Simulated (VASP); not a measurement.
# TiPd (Pm-3m) in VASP: a series of runs

The runs below take TiPd through single point, with PBEsol.

Program: VASP 6.6.1. These are calculated values, not measurements. Logs are shortened: lines on timing, memory, paths and dates and some standing lists are left out, and cuts for length are marked.

## 1. The cell of the first run

Symmetry: Pm-3m, No. 221, cubic system. Conventional cell: a = 3.180 Å, b = 3.180 Å, c = 3.180 Å, α = 90.00°, β = 90.00°, γ = 90.00°. Ti (site symmetry m-3m) has 8 Pd at 2.75 Å and 6 Ti at 3.18 Å within 3.6 Å. Within 3.6 Å of Pd (site symmetry m-3m) lie 8 Ti at 2.75 Å and 6 Pd at 3.18 Å.

## 2. Single point, PBEsol, collinear spin, ferromagnetic start

File INCAR:

```
PREC = Accurate ; ENCUT = 520
EDIFF = 1E-7 ; ISMEAR = -1
SIGMA = 0.05 ; LREAL = F
LASPH = T ; NELM = 150
ALGO = Normal ; ISIF = 2
LWAVE = F ; LCHARG = F
ISPIN = 2 ; MAGMOM = 1.4 1.4
LORBIT = 11 ; NUPDOWN = 2.8
LMAXMIX = 4 ; GGA = PS
NBANDS = 22
```

File KPOINTS:

```
Automatic mesh
0
Gamma
  10 10 10
```

File POSCAR:

```
TiPd
1.0
    3.1800000000      0.0000000000      0.0000000000
    0.0000000000      3.1800000000      0.0000000000
    0.0000000000      0.0000000000      3.1800000000
Ti Pd
1 1
Direct
    0.5000000000      0.5000000000      0.5000000000
    0.0000000000      0.0000000000      0.0000000000
```

Potentials or basis: VASP PAW PBE potentials, release 64 (Ti_sv, Pd).

Started as:

```
cat potpaw_PBE.64/Ti_sv/POTCAR potpaw_PBE.64/Pd/POTCAR > POTCAR
mpirun -np 1 vasp_std > vasp.out
```

OUTCAR:

```text
PREC = Accurate
   ENCUT = 520
   EDIFF = 1E-7
   ISMEAR = -1
   LREAL = F
   LASPH = T
   NELM = 150
   ISIF = 2
   ISPIN = 2
   LORBIT = 11
   NUPDOWN = 2.8
   GGA = PS

 ion  position               nearest neighbor table
   1  0.500  0.500  0.500-   2 2.75   2 2.75   2 2.75   2 2.75   2 2.75   2 2.75   2 2.75   2 2.75

   2  0.000  0.000  0.000-   1 2.75   1 2.75   1 2.75   1 2.75   1 2.75   1 2.75   1 2.75   1 2.75

  LATTYP: Found a simple cubic cell.
 ALAT       =     3.1800000000

  Lattice vectors:

 A1 = (   3.1800000000,   0.0000000000,   0.0000000000)
 A2 = (   0.0000000000,   3.1800000000,   0.0000000000)
 A3 = (   0.0000000000,   0.0000000000,   3.1800000000)

Analysis of symmetry for initial positions (statically):
=====================================================================
 Subroutine PRICEL returns:
 Original cell was already a primitive cell.

 Routine SETGRP: Setting up the symmetry group for a
 simple cubic supercell.

 Subroutine GETGRP returns: Found 48 space group operations
 (whereof 48 operations were pure point group operations)
 out of a pool of 48 trial point group operations.

The static configuration has the point symmetry O_h .

Analysis of symmetry for dynamics (positions and initial velocities):
=====================================================================
 Subroutine PRICEL returns:
 Original cell was already a primitive cell.

 Routine SETGRP: Setting up the symmetry group for a
 simple cubic supercell.

 Subroutine GETGRP returns: Found 48 space group operations
 (whereof 48 operations were pure point group operations)
 out of a pool of 48 trial point group operations.

The dynamic configuration has the point symmetry O_h .

Analysis of structural, dynamic, and magnetic symmetry:
=====================================================================
 Subroutine PRICEL returns:
 Original cell was already a primitive cell.

 Routine SETGRP: Setting up the symmetry group for a
 simple cubic supercell.

 Subroutine GETGRP returns: Found 48 space group operations
 (whereof 48 operations were pure point group operations)
 out of a pool of 48 trial point group operations.

The overall configuration has the point symmetry O_h .

 Subroutine INISYM returns: Found 48 space group operations
[... 107 lines left out ...]
   PSTRESS=    0.0 pullay stress
   NELECT =      22.0000    total number of electrons
   NUPDOWN=       2.8000    fix difference up-down
   EMIN   =  10.00;   EMAX   =-10.00  energy-range for DOS
   EFERMI =   0.00;   METHOD = LEGACY
   ISMEAR =    -1;   SIGMA  =   0.05  broadening in eV -4-tet -1-fermi 0-gaus
   EFERMI_NEDOS =   21; number of points for ismear=-14 and -15
   IALGO  =     38    algorithm
   IMIX   =      4    mixing-type and parameters
     AMIX     =   0.40;   BMIX     =  1.00
     AMIX_MAG =   1.60;   BMIX_MAG =  1.00
  volume/ion in A,a.u.               =      16.08       108.50
  Fermi-wavevector in a.u.,A,eV,Ry     =   1.442520  2.725968 28.311885  2.080865
  Thomas-Fermi vector in A             =   2.561031
   LORBIT       =     11    0 simple, 1 ext, 2 COOP (PROOUT), +10 PAW based schemes
   GGA     = PS    functional components
   LHFCALC =     F    Hartree Fock is set to
   AEXX    =    0.0000 exact exchange contribution
   IVDW    =     0    specifies the selected vdW correction
   LEPSILON=     F    determine dielectric tensor
   LRPA    =     F    only Hartree local field effects (RPA)
 spin polarized calculation
  energy-cutoff  :      520.00
  volume of cell :       32.16
 maximum number of plane-waves:       912
 NGX is ok and might be reduce to    24
   NGX = 11   NGY = 11   NGZ = 11

 number of electron      21.9999990 magnetization       2.7999997

 Free energy of the ion-electron system (eV)
  ---------------------------------------------------
  ext. energy  EPLUGINS =         0.00000000
  ---------------------------------------------------
  free energy    TOTEN  =       -14.33502255 eV

  energy without entropy =      -14.31707378  energy(sigma->0) =      -14.32604817

 E-fermi :   7.7990     XC(G=0): -12.3606

 val. band max:       10.0655504986   @ k =   0.4000   0.4000   0.0000
 cond. band min:       7.8016698449   @ k =   0.5000   0.5000   0.4000
 fundamental gap:     -2.2638806537
 Fermi energy:        10.0663355818

 spin component 1

 k-point     1 :       0.0000    0.0000    0.0000
  band No.  band energies     occupation
      1     -47.6188      1.00000
      2     -23.9221      1.00000
      3     -23.9221      1.00000
      4     -23.9221      1.00000
      5       1.7227      1.00000
      6       4.0283      1.00000
[... 589 lines left out ...]
     21      25.2262      0.00000
     22      25.4567      0.00000

 [... further k-points ...]

 spin component 2

 k-point     1 :       0.0000    0.0000    0.0000
  band No.  band energies     occupation
      1     -46.2371      1.00000
      2     -22.5285      1.00000
      3     -22.5285      1.00000
      4     -22.5285      1.00000
      5       2.6982      1.00000
      6       4.7555      1.00000
[... 589 lines left out ...]
     21      26.2633      0.00000
     22      26.5205      0.00000

 [... further k-points ...]
[... 5 lines left out ...]
  --------------------------------------------------------------------------------------
  -------------------------------------------------------------------------------------
  Total        0.0701491      0.0701491      0.0701491      0.0000000     -0.0000000     -0.0000000
  in kB        3.4950355      3.4950355      3.4950355      0.0000000     -0.0000000     -0.0000000
  external PRESSURE =       3.4950355 kB  Pullay stress =       0.0000000 kB

 VOLUME and BASIS-vectors are now :
 -----------------------------------------------------------------------------
  energy-cutoff  :      520.00
  volume of cell :       32.16
      direct lattice vectors                 reciprocal lattice vectors
     3.180000000  0.000000000  0.000000000     0.314465409  0.000000000  0.000000000
     0.000000000  3.180000000  0.000000000     0.000000000  0.314465409  0.000000000
     0.000000000  0.000000000  3.180000000     0.000000000  0.000000000  0.314465409

 POSITION                                       TOTAL-FORCE (eV/Angst)
 -----------------------------------------------------------------------------------
      1.59000      1.59000      1.59000         0.000000      0.000000      0.000000
      0.00000      0.00000      0.00000         0.000000      0.000000      0.000000
 -----------------------------------------------------------------------------------
    total drift:                                0.000000      0.000000     -0.000000

  FREE ENERGIE OF THE ION-ELECTRON SYSTEM (eV)
  ---------------------------------------------------
  free  energy   TOTEN  =       -14.3350225491 eV

  energy  without entropy=      -14.3170737813  energy(sigma->0) =      -14.32604817

 total charge

# of ion       s       p       d       tot
------------------------------------------
    1        2.197   6.119   1.914  10.229
    2        0.556   0.472   8.502   9.529
--------------------------------------------------
tot          2.753   6.591  10.415  19.759

 magnetization (x)

# of ion       s       p       d       tot
------------------------------------------
    1        0.030   0.074   1.412   1.516
    2        0.080   0.231   0.385   0.697
--------------------------------------------------
tot          0.110   0.305   1.797   2.213
```

It took 72 s on 1 thread of AMD EPYC 7R43 (Zen 3), shared host; peak memory 0.16 GiB.

What came out:

- Free energy: -14.3350 eV
- Pressure: 0.3 GPa
- Net moment: 2.80 μB per cell
- Site moments: Ti +1.52; Pd +0.70 μB
- Valence electrons inside the program's atomic spheres: Ti 10.23; Pd 9.53

Caveat: the PAW data sets were made with another functional, which shifts forces and pressure a little; the total moment is fixed, so each spin has its own Fermi level.

## 3. Single point, PBEsol

File INCAR:

```
SYSTEM = TiPd
PREC = Accurate
ENCUT = 520
EDIFF = 1E-6
ISMEAR = -1
SIGMA = 0.05
LREAL = .False.
LASPH = .True.
NELM = 100
ALGO = Normal
ISIF = 2
LWAVE = .False.
LCHARG = .True.
GGA = PS
LELF = .True.
LVHAR = .True.
NBANDS = 18
```

File KPOINTS:

```
regular mesh
0
Gamma
  10 10 10
  0 0 0
```

POSCAR is that of step 2.

Potentials or basis: VASP PAW PBE potentials, release 64 (Ti_sv, Pd).

Started as:

```
cat potpaw_PBE.64/Ti_sv/POTCAR potpaw_PBE.64/Pd/POTCAR > POTCAR
mpirun -np 1 vasp_std > vasp.out
```

It took 35 s on 1 thread of AMD EPYC 7R43 (Zen 3), shared host; peak memory 0.12 GiB.

It converged, with:

```
Free energy            : -15.2387 eV
Pressure               : -7.0 GPa
Band gap on the k mesh : zero (band 11 reaches 9.95 eV, above the bottom of band 12 at 7.80 eV)
```

Levels at points of the mesh, in eV from the Fermi level:
| k point | band 8 | band 9 | band 10 | band 11 | band 12 | band 13 | band 14 | band 15 |
| --- | --- | --- | --- | --- | --- | --- | --- | --- |
| (0.00, 0.00, 0.00) | -2.97 | -2.97 | -2.97 | 0.46 | 0.46 | 2.12 | 2.12 | 2.12 |
| (0.50, 0.00, 0.00) | -3.27 | -3.27 | -2.58 | -0.84 | -0.54 | 0.37 | 0.37 | 1.52 |
| (0.50, 0.50, 0.00) | -3.90 | -1.88 | -0.71 | 0.48 | 0.48 | 0.87 | 2.15 | 2.15 |
| (0.50, 0.50, 0.50) | -1.84 | -1.84 | -1.67 | -1.67 | -1.67 | 2.31 | 2.31 | 6.74 |

Caveat: the PAW data sets were made with another functional, which shifts forces and pressure a little.

[end of part 1 of 2]
